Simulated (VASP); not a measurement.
# ZnAg (Pm-3m) in VASP: single point with PBEsol

Aim: the single point of ZnAg with PBEsol.

All numbers are computed with VASP 6.6.1; they aren't measurements. Logs are shortened: lines on timing, memory, paths and dates and some standing lists are left out, and cuts for length are marked.

**1. The crystal as given**

It takes space group Pm-3m (No. 221, cubic). Conventional cell: a = 3.116 Å, b = 3.116 Å, c = 3.116 Å, α = 90.00°, β = 90.00°, γ = 90.00°. Zn (site symmetry m-3m) is surrounded by 8 Ag at 2.70 Å. Ag (site symmetry m-3m) has 8 Zn at 2.70 Å as nearest neighbours.

**2. Single point, PBEsol**

Input file INCAR:

```
SYSTEM = ZnAg
PREC = Accurate
ENCUT = 520
EDIFF = 1E-6
ISMEAR = 0
SIGMA = 0.1
LREAL = .False.
LASPH = .True.
NELM = 100
ALGO = Normal
ISIF = 2
LWAVE = .False.
LCHARG = .True.
GGA = PS
LELF = .True.
LVHAR = .True.
NBANDS = 18
```

Input file KPOINTS:

```
regular mesh
0
Gamma
  14 14 14
  0 0 0
```

Input file POSCAR:

```
ZnAg
1.0
    3.1163764219      0.0000000000      0.0000000000
    0.0000000000      3.1163764219      0.0000000000
    0.0000000000      0.0000000000      3.1163764219
Zn Ag
1 1
Direct
    0.5000000000      0.5000000000      0.5000000000
    0.0000000000      0.0000000000      0.0000000000
```

Potentials or basis: VASP PAW PBE potentials, release 64 (Zn, Ag).

Launch:

```
$ cat potpaw_PBE.64/Zn/POTCAR potpaw_PBE.64/Ag/POTCAR > POTCAR
$ mpirun -np 1 vasp_std > vasp.out
```

OUTCAR:

```text
SYSTEM = ZnAg
   PREC = Accurate
   ENCUT = 520
   EDIFF = 1E-6
   ISMEAR = 0
   LREAL = .False.
   LASPH = .True.
   NELM = 100
   ISIF = 2
   GGA = PS

 ion  position               nearest neighbor table
   1  0.500  0.500  0.500-   2 2.70   2 2.70   2 2.70   2 2.70   2 2.70   2 2.70   2 2.70   2 2.70

   2  0.000  0.000  0.000-   1 2.70   1 2.70   1 2.70   1 2.70   1 2.70   1 2.70   1 2.70   1 2.70

  LATTYP: Found a simple cubic cell.
 ALAT       =     3.1163764219

  Lattice vectors:

 A1 = (   3.1163764219,   0.0000000000,   0.0000000000)
 A2 = (   0.0000000000,   3.1163764219,   0.0000000000)
 A3 = (   0.0000000000,   0.0000000000,   3.1163764219)

Analysis of symmetry for initial positions (statically):
=====================================================================
 Subroutine PRICEL returns:
 Original cell was already a primitive cell.

 Routine SETGRP: Setting up the symmetry group for a
 simple cubic supercell.

 Subroutine GETGRP returns: Found 48 space group operations
 (whereof 48 operations were pure point group operations)
 out of a pool of 48 trial point group operations.

The static configuration has the point symmetry O_h .

Analysis of symmetry for dynamics (positions and initial velocities):
=====================================================================
 Subroutine PRICEL returns:
 Original cell was already a primitive cell.

 Routine SETGRP: Setting up the symmetry group for a
 simple cubic supercell.

 Subroutine GETGRP returns: Found 48 space group operations
 (whereof 48 operations were pure point group operations)
 out of a pool of 48 trial point group operations.

The dynamic configuration has the point symmetry O_h .

 Subroutine INISYM returns: Found 48 space group operations
 (whereof 48 operations are pure point group operations),
 and found     1 'primitive' translations

----------------------------------------------------------------------------------------

                                     Primitive cell

  volume of cell :      30.2656

  direct lattice vectors                    reciprocal lattice vectors
     3.116376422  0.000000000  0.000000000     0.320885498  0.000000000  0.000000000
     0.000000000  3.116376422  0.000000000     0.000000000  0.320885498  0.000000000
     0.000000000  0.000000000  3.116376422     0.000000000  0.000000000  0.320885498

  length of vectors
     3.116376422  3.116376422  3.116376422     0.320885498  0.320885498  0.320885498

  position of ions in fractional coordinates (direct lattice)
     0.500000000  0.500000000  0.500000000
     0.000000000  0.000000000  0.000000000

  ion indices of the primitive-cell ions
   primitive index   ion index
                 1           1
                 2           2

----------------------------------------------------------------------------------------

 KPOINTS: regular mesh

Automatic generation of k-mesh.
 Grid dimensions read from file:
 generate k-points for:   14   14   14

 Generating k-lattice:

  Cartesian coordinates                     Fractional coordinates (reciprocal lattice)
     0.022920393  0.000000000  0.000000000     0.071428571  0.000000000  0.000000000
     0.000000000  0.022920393  0.000000000     0.000000000  0.071428571  0.000000000
     0.000000000  0.000000000  0.022920393     0.000000000  0.000000000  0.071428571

  Length of vectors
     0.022920393  0.022920393  0.022920393

  Shift w.r.t. Gamma in fractional coordinates (k-lattice)
     0.000000000  0.000000000  0.000000000

 Subroutine IBZKPT returns following result:
 ===========================================

 Found    120 irreducible k-points:

 Following reciprocal coordinates:
            Coordinates               Weight
  0.000000  0.000000  0.000000      1.000000
  0.071429  0.000000  0.000000      6.000000
  0.142857  0.000000  0.000000      6.000000
  0.214286  0.000000  0.000000      6.000000
  0.285714  0.000000  0.000000      6.000000
  0.357143  0.000000  0.000000      6.000000
[... 16 lines left out ...]
  0.285714  0.214286  0.000000     24.000000
  0.357143  0.214286  0.000000     24.000000
 [... further k-points ...]
   k-points           NKPTS =    120   k-points in BZ     NKDIM =    120   number of bands    NBANDS=     18
   number of dos      NEDOS =    301   number of ions     NIONS =      2
   total plane-waves  NPLWV =  13824
   dimension x,y,z NGX =    24 NGY =   24 NGZ =   24
   dimension x,y,z NGXF=    48 NGYF=   48 NGZF=   48
   ions per type =               1   1
   NGX,Y,Z   is equivalent  to a cutoff of  12.80, 12.80, 12.80 a.u.
   NGXF,Y,Z  is equivalent  to a cutoff of  25.61, 25.61, 25.61 a.u.
 SYSTEM =  ZnAg
   PREC   = accura    normal or accurate (medium, high low for compatibility)
   ISTART =      0    job   : 0-new  1-cont  2-samecut
   ICHARG =      2    charge: 1-file 2-atom 10-const
   ISPIN  =      1    spin polarized calculation?
   LNONCOLLINEAR =      F non collinear calculations
   LSORBIT =      F    spin-orbit coupling
   LASPH  =      T    aspherical Exc in radial PAW
   ENCUT  =  520.0 eV  38.22 Ry    6.18 a.u.   5.79  5.79  5.79*2*pi/ulx,y,z
   NELM   =    100;   NELMIN=  2; NELMDL= -5     # of ELM steps
   EDIFF  = 0.1E-05   stopping-criterion for ELM
   LREAL  =      F    real-space projection
   EDIFFG = 0.1E-04   stopping-criterion for IOM
   NSW    =      0    number of steps for IOM
   IBRION =     -1    ionic relax: 0-MD 1-quasi-New 2-CG
   NFREE  =      0    steps in history (QN), initial steepest desc. (CG)
   ISIF   =      2    stress and relaxation
   ISYM   =      2    0-nonsym 1-usesym 2-fastsym
   POTIM  = 0.5000    time-step for ionic-motion
   TEBEG  =    0.0;   TEEND  =   0.0 temperature during run
   PSTRESS=    0.0 pullay stress
   NELECT =      23.0000    total number of electrons
   NUPDOWN=      -1.0000    fix difference up-down
   EMIN   =  10.00;   EMAX   =-10.00  energy-range for DOS
   EFERMI =   0.00;   METHOD = LEGACY
   ISMEAR =     0;   SIGMA  =   0.10  broadening in eV -4-tet -1-fermi 0-gaus
   EFERMI_NEDOS =   21; number of points for ismear=-14 and -15
   IALGO  =     38    algorithm
   IMIX   =      4    mixing-type and parameters
     AMIX     =   0.40;   BMIX     =  1.00
     AMIX_MAG =   1.60;   BMIX_MAG =  1.00
  volume/ion in A,a.u.               =      15.13       102.12
  Fermi-wavevector in a.u.,A,eV,Ry     =   1.493944  2.823144 30.366400  2.231867
  Thomas-Fermi vector in A             =   2.606280
   LORBIT       =      0    0 simple, 1 ext, 2 COOP (PROOUT), +10 PAW based schemes
   GGA     = PS    functional components
   LHFCALC =     F    Hartree Fock is set to
   AEXX    =    0.0000 exact exchange contribution
   IVDW    =     0    specifies the selected vdW correction
   LEPSILON=     F    determine dielectric tensor
   LRPA    =     F    only Hartree local field effects (RPA)
 non-spin polarized calculation
 Gauss-broadening in eV      SIGMA  =   0.10
  energy-cutoff  :      520.00
  volume of cell :       30.27
 maximum number of plane-waves:       840
 NGX is ok and might be reduce to    24
   NGX = 11   NGY = 11   NGZ = 11

 number of electron      22.9999972 magnetization

 Free energy of the ion-electron system (eV)
  ---------------------------------------------------
  ext. energy  EPLUGINS =         0.00000000
  ---------------------------------------------------
  free energy    TOTEN  =        -5.02311581 eV

  energy without entropy =       -5.02151292  energy(sigma->0) =       -5.02231437

 E-fermi :   6.6437     XC(G=0): -12.4585

 val. band max:        6.5655485059   @ k =   0.5000   0.5000   0.2143
 cond. band min:       6.6679574527   @ k =   0.4286   0.3571   0.2143
 fundamental gap:      0.1024089468
 Fermi energy:         6.6436838246

 k-point     1 :       0.0000    0.0000    0.0000
  band No.  band energies     occupation
      1      -3.1825      2.00000
      2      -1.4419      2.00000
      3      -1.4419      2.00000
      4      -0.7711      2.00000
      5      -0.7711      2.00000
      6      -0.7711      2.00000
[... 10 lines left out ...]
     17      17.9358      0.00000
     18      26.0504      0.00000

 k-point     2 :       0.0714    0.0000    0.0000
  band No.  band energies     occupation
      1      -3.0957      2.00000
      2      -1.4237      2.00000
      3      -1.4166      2.00000
      4      -0.7725      2.00000
      5      -0.7725      2.00000
      6      -0.7637      2.00000
[... 10 lines left out ...]
     17      18.6132      0.00000
     18      25.6632      0.00000

 k-point     3 :       0.1429    0.0000    0.0000
  band No.  band energies     occupation
      1      -2.8390      2.00000
      2      -1.3713      2.00000
      3      -1.3449      2.00000
      4      -0.7760      2.00000
      5      -0.7760      2.00000
      6      -0.7425      2.00000
[... 10 lines left out ...]
     17      20.4488      0.00000
     18      24.8462      0.00000

 k-point     4 :       0.2143    0.0000    0.0000
  band No.  band energies     occupation
      1      -2.4267      2.00000
      2      -1.2918      2.00000
      3      -1.2374      2.00000
      4      -0.7801      2.00000
      5      -0.7801      2.00000
      6      -0.7114      2.00000
[... 375 lines left out ...]
      4      -0.8904      2.00000
      5      -0.7062      2.00000
      6      -0.6843      2.00000
[... 10 lines left out ...]
     17      22.5624      0.00000
     18      23.3247      0.00000

 k-point    23 :       0.2857    0.2143    0.0000
  band No.  band energies     occupation
      1      -1.5452      2.00000
      2      -1.1643      2.00000
      3      -0.9468      2.00000
      4      -0.9178      2.00000
      5      -0.7119      2.00000
      6      -0.5287      2.00000
[... 10 lines left out ...]
     17      22.4959      0.00000
     18      22.6528      0.00000

 k-point    24 :       0.3571    0.2143    0.0000
  band No.  band energies     occupation
      1      -1.3601      2.00000
      2      -1.1468      2.00000
      3      -0.9271      2.00000
      4      -0.8620      2.00000
      5      -0.7564      2.00000
      6      -0.1725      2.00000
[... 10 lines left out ...]
     17      21.2832      0.00000
     18      21.7372      0.00000

 [... further k-points ...]
[... 5 lines left out ...]
  --------------------------------------------------------------------------------------
  -------------------------------------------------------------------------------------
  Total        0.0320605      0.0320605      0.0320605     -0.0000000      0.0000000     -0.0000000
  in kB        1.6971937      1.6971937      1.6971937     -0.0000000      0.0000000     -0.0000000
  external PRESSURE =       1.6971937 kB  Pullay stress =       0.0000000 kB

 VOLUME and BASIS-vectors are now :
 -----------------------------------------------------------------------------
  energy-cutoff  :      520.00
  volume of cell :       30.27
      direct lattice vectors                 reciprocal lattice vectors
     3.116376422  0.000000000  0.000000000     0.320885498  0.000000000  0.000000000
     0.000000000  3.116376422  0.000000000     0.000000000  0.320885498  0.000000000
     0.000000000  0.000000000  3.116376422     0.000000000  0.000000000  0.320885498

 POSITION                                       TOTAL-FORCE (eV/Angst)
 -----------------------------------------------------------------------------------
      1.55819      1.55819      1.55819         0.000000      0.000000      0.000000
      0.00000      0.00000      0.00000         0.000000      0.000000      0.000000
 -----------------------------------------------------------------------------------
    total drift:                                0.000000      0.000000     -0.000000

  FREE ENERGIE OF THE ION-ELECTRON SYSTEM (eV)
  ---------------------------------------------------
  free  energy   TOTEN  =        -5.0231158094 eV

  energy  without entropy=       -5.0215129217  energy(sigma->0) =       -5.02231437
```

Run time: 14 s. Hardware: 1 thread of Intel Xeon 6975P-C (Granite Rapids), shared host; peak memory 0.19 GiB.

What came out:

| Item | Value |
| --- | --- |
| Free energy | -5.0231 eV |
| Pressure | 0.2 GPa |
| Band gap on the k mesh | none (metal or under the smearing width) |

Levels at points of the mesh, in eV from the Fermi level:
```
           k point  band 8  band 9  band 10  band 11  band 12  band 13  band 14  band 15  band 16  band 17
(0.00, 0.00, 0.00)   -5.61   -4.42    -4.42    -4.42     5.36     5.36     5.36    10.75    11.29    11.29
(0.50, 0.00, 0.00)   -5.34   -5.30    -5.30    -4.58    -2.69    10.75    10.75    11.00    11.62    11.62
(0.50, 0.50, 0.00)   -4.61   -4.61    -4.05    -1.80    -1.80     1.56     2.30    10.98    13.37    13.37
(0.50, 0.50, 0.50)   -6.46   -4.01    -4.01     1.77     4.10     4.10     4.10     4.83     4.83     4.83
```

Caveat: the PAW data sets were made with another functional, which shifts forces and pressure a little.
